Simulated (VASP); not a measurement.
# LaRu2 (Fd-3m) in VASP: single point with r2SCAN

Aim: the single point of LaRu2 with r2SCAN.

Everything below comes from runs of VASP 6.6.1. Logs are shortened: lines on timing, memory, paths and dates and some standing lists are left out, and cuts for length are marked.

### Step 1. The cell of the first run

The structure is cubic, space group Fd-3m (No. 227). The conventional cell has a = 7.813 Å, b = 7.813 Å, c = 7.813 Å, α = 90.00°, β = 90.00°, γ = 90.00°. Ru (site symmetry -3m) has 6 Ru at 2.76 Å and 6 La at 3.24 Å within 3.6 Å. La (site symmetry -43m) has 12 Ru at 3.24 Å and 4 La at 3.38 Å within 4.3 Å.

### Step 2. Single point, r2SCAN

POSCAR reads:

```
LaRu2
1.0
    0.0000000000      3.9067133100      3.9067133100
    3.9067133100      0.0000000000      3.9067133100
    3.9067133100      3.9067133100      0.0000000000
Ru La
4 2
Direct
    0.6250000000      0.6250000000      0.6250000000
    0.1250000000      0.6250000000      0.6250000000
    0.6250000000      0.6250000000      0.1250000000
    0.6250000000      0.1250000000      0.6250000000
    0.0000000000      0.0000000000      0.0000000000
    0.2500000000      0.2500000000      0.2500000000
```

INCAR.step1 reads:

```
SYSTEM = LaRu2
ALGO = Normal
EDIFF = 1E-4
ENCUT = 520
GGA = PE
ISMEAR = -1
LASPH = .TRUE.
LCHARG = .FALSE.
LREAL = .FALSE.
LWAVE = .TRUE.
NBANDS = 48
NELM = 80
PREC = Accurate
SIGMA = 0.0144
```

INCAR.step2 reads:

```
SYSTEM = LaRu2
ALGO = Normal
EDIFF = 1E-6
ENCUT = 520
ISIF = 2
ISMEAR = -1
ISTART = 1
LASPH = .TRUE.
LCHARG = .TRUE.
LELF = .TRUE.
LMIXTAU = .TRUE.
LREAL = .FALSE.
LVHAR = .TRUE.
LWAVE = .FALSE.
METAGGA = R2SCAN
NBANDS = 48
NELM = 80
PREC = Accurate
SIGMA = 0.0144
```

KPOINTS reads:

```
k-points
0
G
  8 8 8
  0 0 0
```

Potentials or basis: VASP PAW PBE potentials, release 64 (Ru_pv, La).

Command:

```sh
> cat potpaw_PBE.64/Ru_pv/POTCAR potpaw_PBE.64/La/POTCAR > POTCAR
> cp INCAR.step1 INCAR
> mpirun -np 1 vasp_std > vasp.out
> cp INCAR.step2 INCAR
> mpirun -np 1 vasp_std > vasp.out
```

OUTCAR:

```text
SYSTEM = LaRu2
   EDIFF = 1E-6
   ENCUT = 520
   ISIF = 2
   ISMEAR = -1
   ISTART = 1
   LASPH = .TRUE.
   LREAL = .FALSE.
   METAGGA = R2SCAN
   NELM = 80
   PREC = Accurate

 ion  position               nearest neighbor table
   1  0.625  0.625  0.625-   2 2.76   3 2.76   4 2.76   3 2.76   4 2.76   2 2.76   6 3.24   5 3.24
                             6 3.24   5 3.24   6 3.24   5 3.24
   2  0.125  0.625  0.625-   1 2.76   3 2.76   4 2.76   1 2.76   3 2.76   4 2.76   5 3.24   6 3.24
                             6 3.24   5 3.24   5 3.24   6 3.24
   3  0.625  0.625  0.125-   1 2.76   1 2.76   2 2.76   4 2.76   4 2.76   2 2.76   6 3.24   5 3.24
                             6 3.24   5 3.24   6 3.24   5 3.24
   4  0.625  0.125  0.625-   1 2.76   3 2.76   1 2.76   2 2.76   3 2.76   2 2.76   5 3.24   6 3.24
                             6 3.24   5 3.24   6 3.24   5 3.24
   5  0.000  0.000  0.000-   1 3.24   3 3.24   1 3.24   3 3.24   2 3.24   4 3.24   2 3.24   4 3.24
                             4 3.24   1 3.24   3 3.24   2 3.24   6 3.38   6 3.38   6 3.38   6 3.38
   6  0.250  0.250  0.250-   2 3.24   4 3.24   2 3.24   4 3.24   1 3.24   3 3.24   1 3.24   3 3.24
                             1 3.24   3 3.24   2 3.24   4 3.24   5 3.38   5 3.38   5 3.38   5 3.38

  LATTYP: Found a face centered cubic cell.
 ALAT       =     7.8134266200

  Lattice vectors:

 A1 = (   0.0000000000,   3.9067133100,   3.9067133100)
 A2 = (   3.9067133100,   0.0000000000,   3.9067133100)
 A3 = (   3.9067133100,   3.9067133100,   0.0000000000)

Analysis of symmetry for initial positions (statically):
=====================================================================
 Subroutine PRICEL returns:
 Original cell was already a primitive cell.

 Routine SETGRP: Setting up the symmetry group for a
 face centered cubic supercell.

 Subroutine GETGRP returns: Found 48 space group operations
 (whereof 24 operations were pure point group operations)
 out of a pool of 48 trial point group operations.

The static configuration has the point symmetry T_d .
 The point group associated with its full space group is O_h .

Analysis of symmetry for dynamics (positions and initial velocities):
=====================================================================
 Subroutine PRICEL returns:
 Original cell was already a primitive cell.

 Routine SETGRP: Setting up the symmetry group for a
 face centered cubic supercell.

 Subroutine GETGRP returns: Found 48 space group operations
 (whereof 24 operations were pure point group operations)
 out of a pool of 48 trial point group operations.

The dynamic configuration has the point symmetry T_d .
 The point group associated with its full space group is O_h .

 Subroutine INISYM returns: Found 48 space group operations
 (whereof 24 operations are pure point group operations),
 and found     1 'primitive' translations

----------------------------------------------------------------------------------------

                                     Primitive cell

  volume of cell :     119.2517

  direct lattice vectors                    reciprocal lattice vectors
     0.000000000  3.906713310  3.906713310    -0.127984820  0.127984820  0.127984820
     3.906713310  0.000000000  3.906713310     0.127984820 -0.127984820  0.127984820
     3.906713310  3.906713310  0.000000000     0.127984820  0.127984820 -0.127984820

  length of vectors
     5.524926947  5.524926947  5.524926947     0.221676211  0.221676211  0.221676211

  position of ions in fractional coordinates (direct lattice)
     0.625000000  0.625000000  0.625000000
     0.125000000  0.625000000  0.625000000
     0.625000000  0.625000000  0.125000000
     0.625000000  0.125000000  0.625000000
     0.000000000  0.000000000  0.000000000
     0.250000000  0.250000000  0.250000000

  ion indices of the primitive-cell ions
   primitive index   ion index
                 1           1
                 2           2
                 3           3
                 4           4
                 5           5
                 6           6

----------------------------------------------------------------------------------------

 KPOINTS: k-points

Automatic generation of k-mesh.
 Grid dimensions read from file:
 generate k-points for:    8    8    8

 Generating k-lattice:

  Cartesian coordinates                     Fractional coordinates (reciprocal lattice)
    -0.015998103  0.015998103  0.015998103     0.125000000  0.000000000  0.000000000
     0.015998103 -0.015998103  0.015998103     0.000000000  0.125000000  0.000000000
     0.015998103  0.015998103 -0.015998103     0.000000000  0.000000000  0.125000000

  Length of vectors
     0.027709526  0.027709526  0.027709526

  Shift w.r.t. Gamma in fractional coordinates (k-lattice)
     0.000000000  0.000000000  0.000000000

 Subroutine IBZKPT returns following result:
 ===========================================

 Found     29 irreducible k-points:

 Following reciprocal coordinates:
            Coordinates               Weight
  0.000000  0.000000  0.000000      1.000000
  0.125000  0.000000  0.000000      8.000000
  0.250000  0.000000  0.000000      8.000000
  0.375000  0.000000  0.000000      8.000000
  0.500000  0.000000  0.000000      4.000000
  0.125000  0.125000  0.000000      6.000000
[... 16 lines left out ...]
  0.500000  0.250000  0.125000     48.000000
 -0.375000  0.250000  0.125000     24.000000
 [... further k-points ...]
   k-points           NKPTS =     29   k-points in BZ     NKDIM =     29   number of bands    NBANDS=     48
   number of dos      NEDOS =    301   number of ions     NIONS =      6
   total plane-waves  NPLWV =  74088
   dimension x,y,z NGX =    42 NGY =   42 NGZ =   42
   dimension x,y,z NGXF=    84 NGYF=   84 NGZF=   84
   ions per type =               4   2
   NGX,Y,Z   is equivalent  to a cutoff of  12.64, 12.64, 12.64 a.u.
   NGXF,Y,Z  is equivalent  to a cutoff of  25.28, 25.28, 25.28 a.u.
 SYSTEM =  LaRu2
   PREC   = accura    normal or accurate (medium, high low for compatibility)
   ISTART =      1    job   : 0-new  1-cont  2-samecut
   ICHARG =      0    charge: 1-file 2-atom 10-const
   ISPIN  =      1    spin polarized calculation?
   LNONCOLLINEAR =      F non collinear calculations
   LSORBIT =      F    spin-orbit coupling
   LASPH  =      T    aspherical Exc in radial PAW
   ENCUT  =  520.0 eV  38.22 Ry    6.18 a.u.  10.27 10.27 10.27*2*pi/ulx,y,z
   NELM   =     80;   NELMIN=  2; NELMDL=  0     # of ELM steps
   EDIFF  = 0.1E-05   stopping-criterion for ELM
   LREAL  =      F    real-space projection
   EDIFFG = 0.1E-04   stopping-criterion for IOM
   NSW    =      0    number of steps for IOM
   IBRION =     -1    ionic relax: 0-MD 1-quasi-New 2-CG
   NFREE  =      0    steps in history (QN), initial steepest desc. (CG)
   ISIF   =      2    stress and relaxation
   ISYM   =      2    0-nonsym 1-usesym 2-fastsym
   POTIM  = 0.5000    time-step for ionic-motion
   TEBEG  =    0.0;   TEEND  =   0.0 temperature during run
   PSTRESS=    0.0 pullay stress
   NELECT =      78.0000    total number of electrons
   NUPDOWN=      -1.0000    fix difference up-down
   EMIN   =  10.00;   EMAX   =-10.00  energy-range for DOS
   EFERMI =   0.00;   METHOD = LEGACY
   ISMEAR =    -1;   SIGMA  =   0.01  broadening in eV -4-tet -1-fermi 0-gaus
   EFERMI_NEDOS =   21; number of points for ismear=-14 and -15
   IALGO  =     38    algorithm
   IMIX   =      4    mixing-type and parameters
     AMIX     =   0.40;   BMIX     =  1.00
     AMIX_MAG =   1.60;   BMIX_MAG =  1.00
  volume/ion in A,a.u.               =      19.88       134.13
  Fermi-wavevector in a.u.,A,eV,Ry     =   1.421079  2.685450 27.476488  2.019465
  Thomas-Fermi vector in A             =   2.541926
   LORBIT       =      0    0 simple, 1 ext, 2 COOP (PROOUT), +10 PAW based schemes
   METAGGA = R2SCAN    functional components
   LHFCALC =     F    Hartree Fock is set to
   AEXX    =    0.0000 exact exchange contribution
   IVDW    =     0    specifies the selected vdW correction
   LEPSILON=     F    determine dielectric tensor
   LRPA    =     F    only Hartree local field effects (RPA)
 non-spin polarized calculation
  energy-cutoff  :      520.00
  volume of cell :      119.25
 maximum number of plane-waves:      3250
 NGX is ok and might be reduce to    42
   NGX = 21   NGY = 21   NGZ = 21

 number of electron      77.9999993 magnetization

 Free energy of the ion-electron system (eV)
  ---------------------------------------------------
  ext. energy  EPLUGINS =         0.00000000
  ---------------------------------------------------
  free energy    TOTEN  =      -161.74666753 eV

  energy without entropy =     -161.74019684  energy(sigma->0) =     -161.74343219

 E-fermi :  10.1921     XC(G=0): -12.9442

 val. band max:       10.1906015112   @ k =   0.0000   0.0000   0.0000
 cond. band min:      10.1921850973   @ k =   0.5000   0.3750   0.1250
 fundamental gap:      0.0015835861
 Fermi energy:        10.1921306980

 k-point     1 :       0.0000    0.0000    0.0000
  band No.  band energies     occupation
      1     -33.8258      2.00000
      2     -33.3949      2.00000
      3     -33.3949      2.00000
      4     -33.3949      2.00000
      5     -33.2292      2.00000
      6     -33.2292      2.00000
[... 40 lines left out ...]
     47      12.5261      0.00000
     48      13.2494      0.00000

 k-point     2 :       0.1250    0.0000    0.0000
  band No.  band energies     occupation
      1     -33.8088      2.00000
      2     -33.3930      2.00000
      3     -33.3874      2.00000
      4     -33.3874      2.00000
      5     -33.2252      2.00000
      6     -33.2252      2.00000
[... 40 lines left out ...]
     47      12.6400      0.00000
     48      13.0953      0.00000

 k-point     3 :       0.2500    0.0000    0.0000
  band No.  band energies     occupation
      1     -33.7645      2.00000
      2     -33.3863      2.00000
      3     -33.3693      2.00000
      4     -33.3693      2.00000
      5     -33.2112      2.00000
      6     -33.2112      2.00000
[... 40 lines left out ...]
     47      12.5462      0.00000
     48      13.2424      0.00000

 k-point     4 :       0.3750    0.0000    0.0000
  band No.  band energies     occupation
      1     -33.7141      2.00000
      2     -33.3725      2.00000
      3     -33.3514      2.00000
      4     -33.3514      2.00000
      5     -33.1823      2.00000
      6     -33.1823      2.00000
[... 958 lines left out ...]
     47      12.6817      0.00000
     48      13.0410      0.00000

 k-point    23 :       0.5000    0.2500    0.1250
  band No.  band energies     occupation
      1     -33.6712      2.00000
      2     -33.4252      2.00000
      3     -33.3222      2.00000
      4     -33.3143      2.00000
      5     -33.2002      2.00000
      6     -33.1822      2.00000
[... 40 lines left out ...]
     47      12.8230      0.00000
     48      13.1832      0.00000

 k-point    24 :      -0.3750    0.2500    0.1250
  band No.  band energies     occupation
      1     -33.6445      2.00000
      2     -33.4333      2.00000
      3     -33.3139      2.00000
      4     -33.3039      2.00000
      5     -33.2095      2.00000
      6     -33.1618      2.00000
[... 40 lines left out ...]
     47      13.0706      0.00000
     48      13.1795      0.00000

 [... further k-points ...]

------------------------ aborting loop because EDIFF is reached ----------------------------------------

  FORCE on cell =-STRESS in cart. coord.  units (eV):
  Direction    XX          YY          ZZ          XY          YZ          ZX
  --------------------------------------------------------------------------------------
  -------------------------------------------------------------------------------------
  Total       -5.3506020     -5.3506020     -5.3506020      0.0000000      0.0000000      0.0000000
  in kB      -71.8867099    -71.8867099    -71.8867099      0.0000000      0.0000000      0.0000000
  external PRESSURE =     -71.8867099 kB  Pullay stress =       0.0000000 kB

 VOLUME and BASIS-vectors are now :
 -----------------------------------------------------------------------------
  energy-cutoff  :      520.00
  volume of cell :      119.25
      direct lattice vectors                 reciprocal lattice vectors
     0.000000000  3.906713310  3.906713310    -0.127984820  0.127984820  0.127984820
     3.906713310  0.000000000  3.906713310     0.127984820 -0.127984820  0.127984820
     3.906713310  3.906713310  0.000000000     0.127984820  0.127984820 -0.127984820

 POSITION                                       TOTAL-FORCE (eV/Angst)
 -----------------------------------------------------------------------------------
      4.88339      4.88339      4.88339         0.000000      0.000000     -0.000000
      4.88339      2.93003      2.93003         0.000000      0.000000     -0.000000
      2.93003      2.93003      4.88339         0.000000      0.000000     -0.000000
      2.93003      4.88339      2.93003         0.000000      0.000000     -0.000000
      0.00000      0.00000      0.00000         0.000000      0.000000      0.000000
      1.95336      1.95336      1.95336        -0.000000     -0.000000     -0.000000
 -----------------------------------------------------------------------------------
    total drift:                                0.000000      0.000000      0.000000

  FREE ENERGIE OF THE ION-ELECTRON SYSTEM (eV)
  ---------------------------------------------------
  free  energy   TOTEN  =      -161.7466675350 eV

  energy  without entropy=     -161.7401968401  energy(sigma->0) =     -161.74343219
```

It took 15 min on 1 thread of AMD EPYC 7R43 (Zen 3), shared host; peak memory 0.34 GiB.

What came out:

* Free energy: -161.7467 eV
* Pressure: -7.2 GPa
* Band gap on the k mesh: zero (bands 39 and 40 overlap by 0.71 eV)

Caveat: the cell stands under tension; the PAW data sets were made with another functional, which shifts forces and pressure a little; spin-orbit coupling is left out, which moves the levels of the heavy elements.
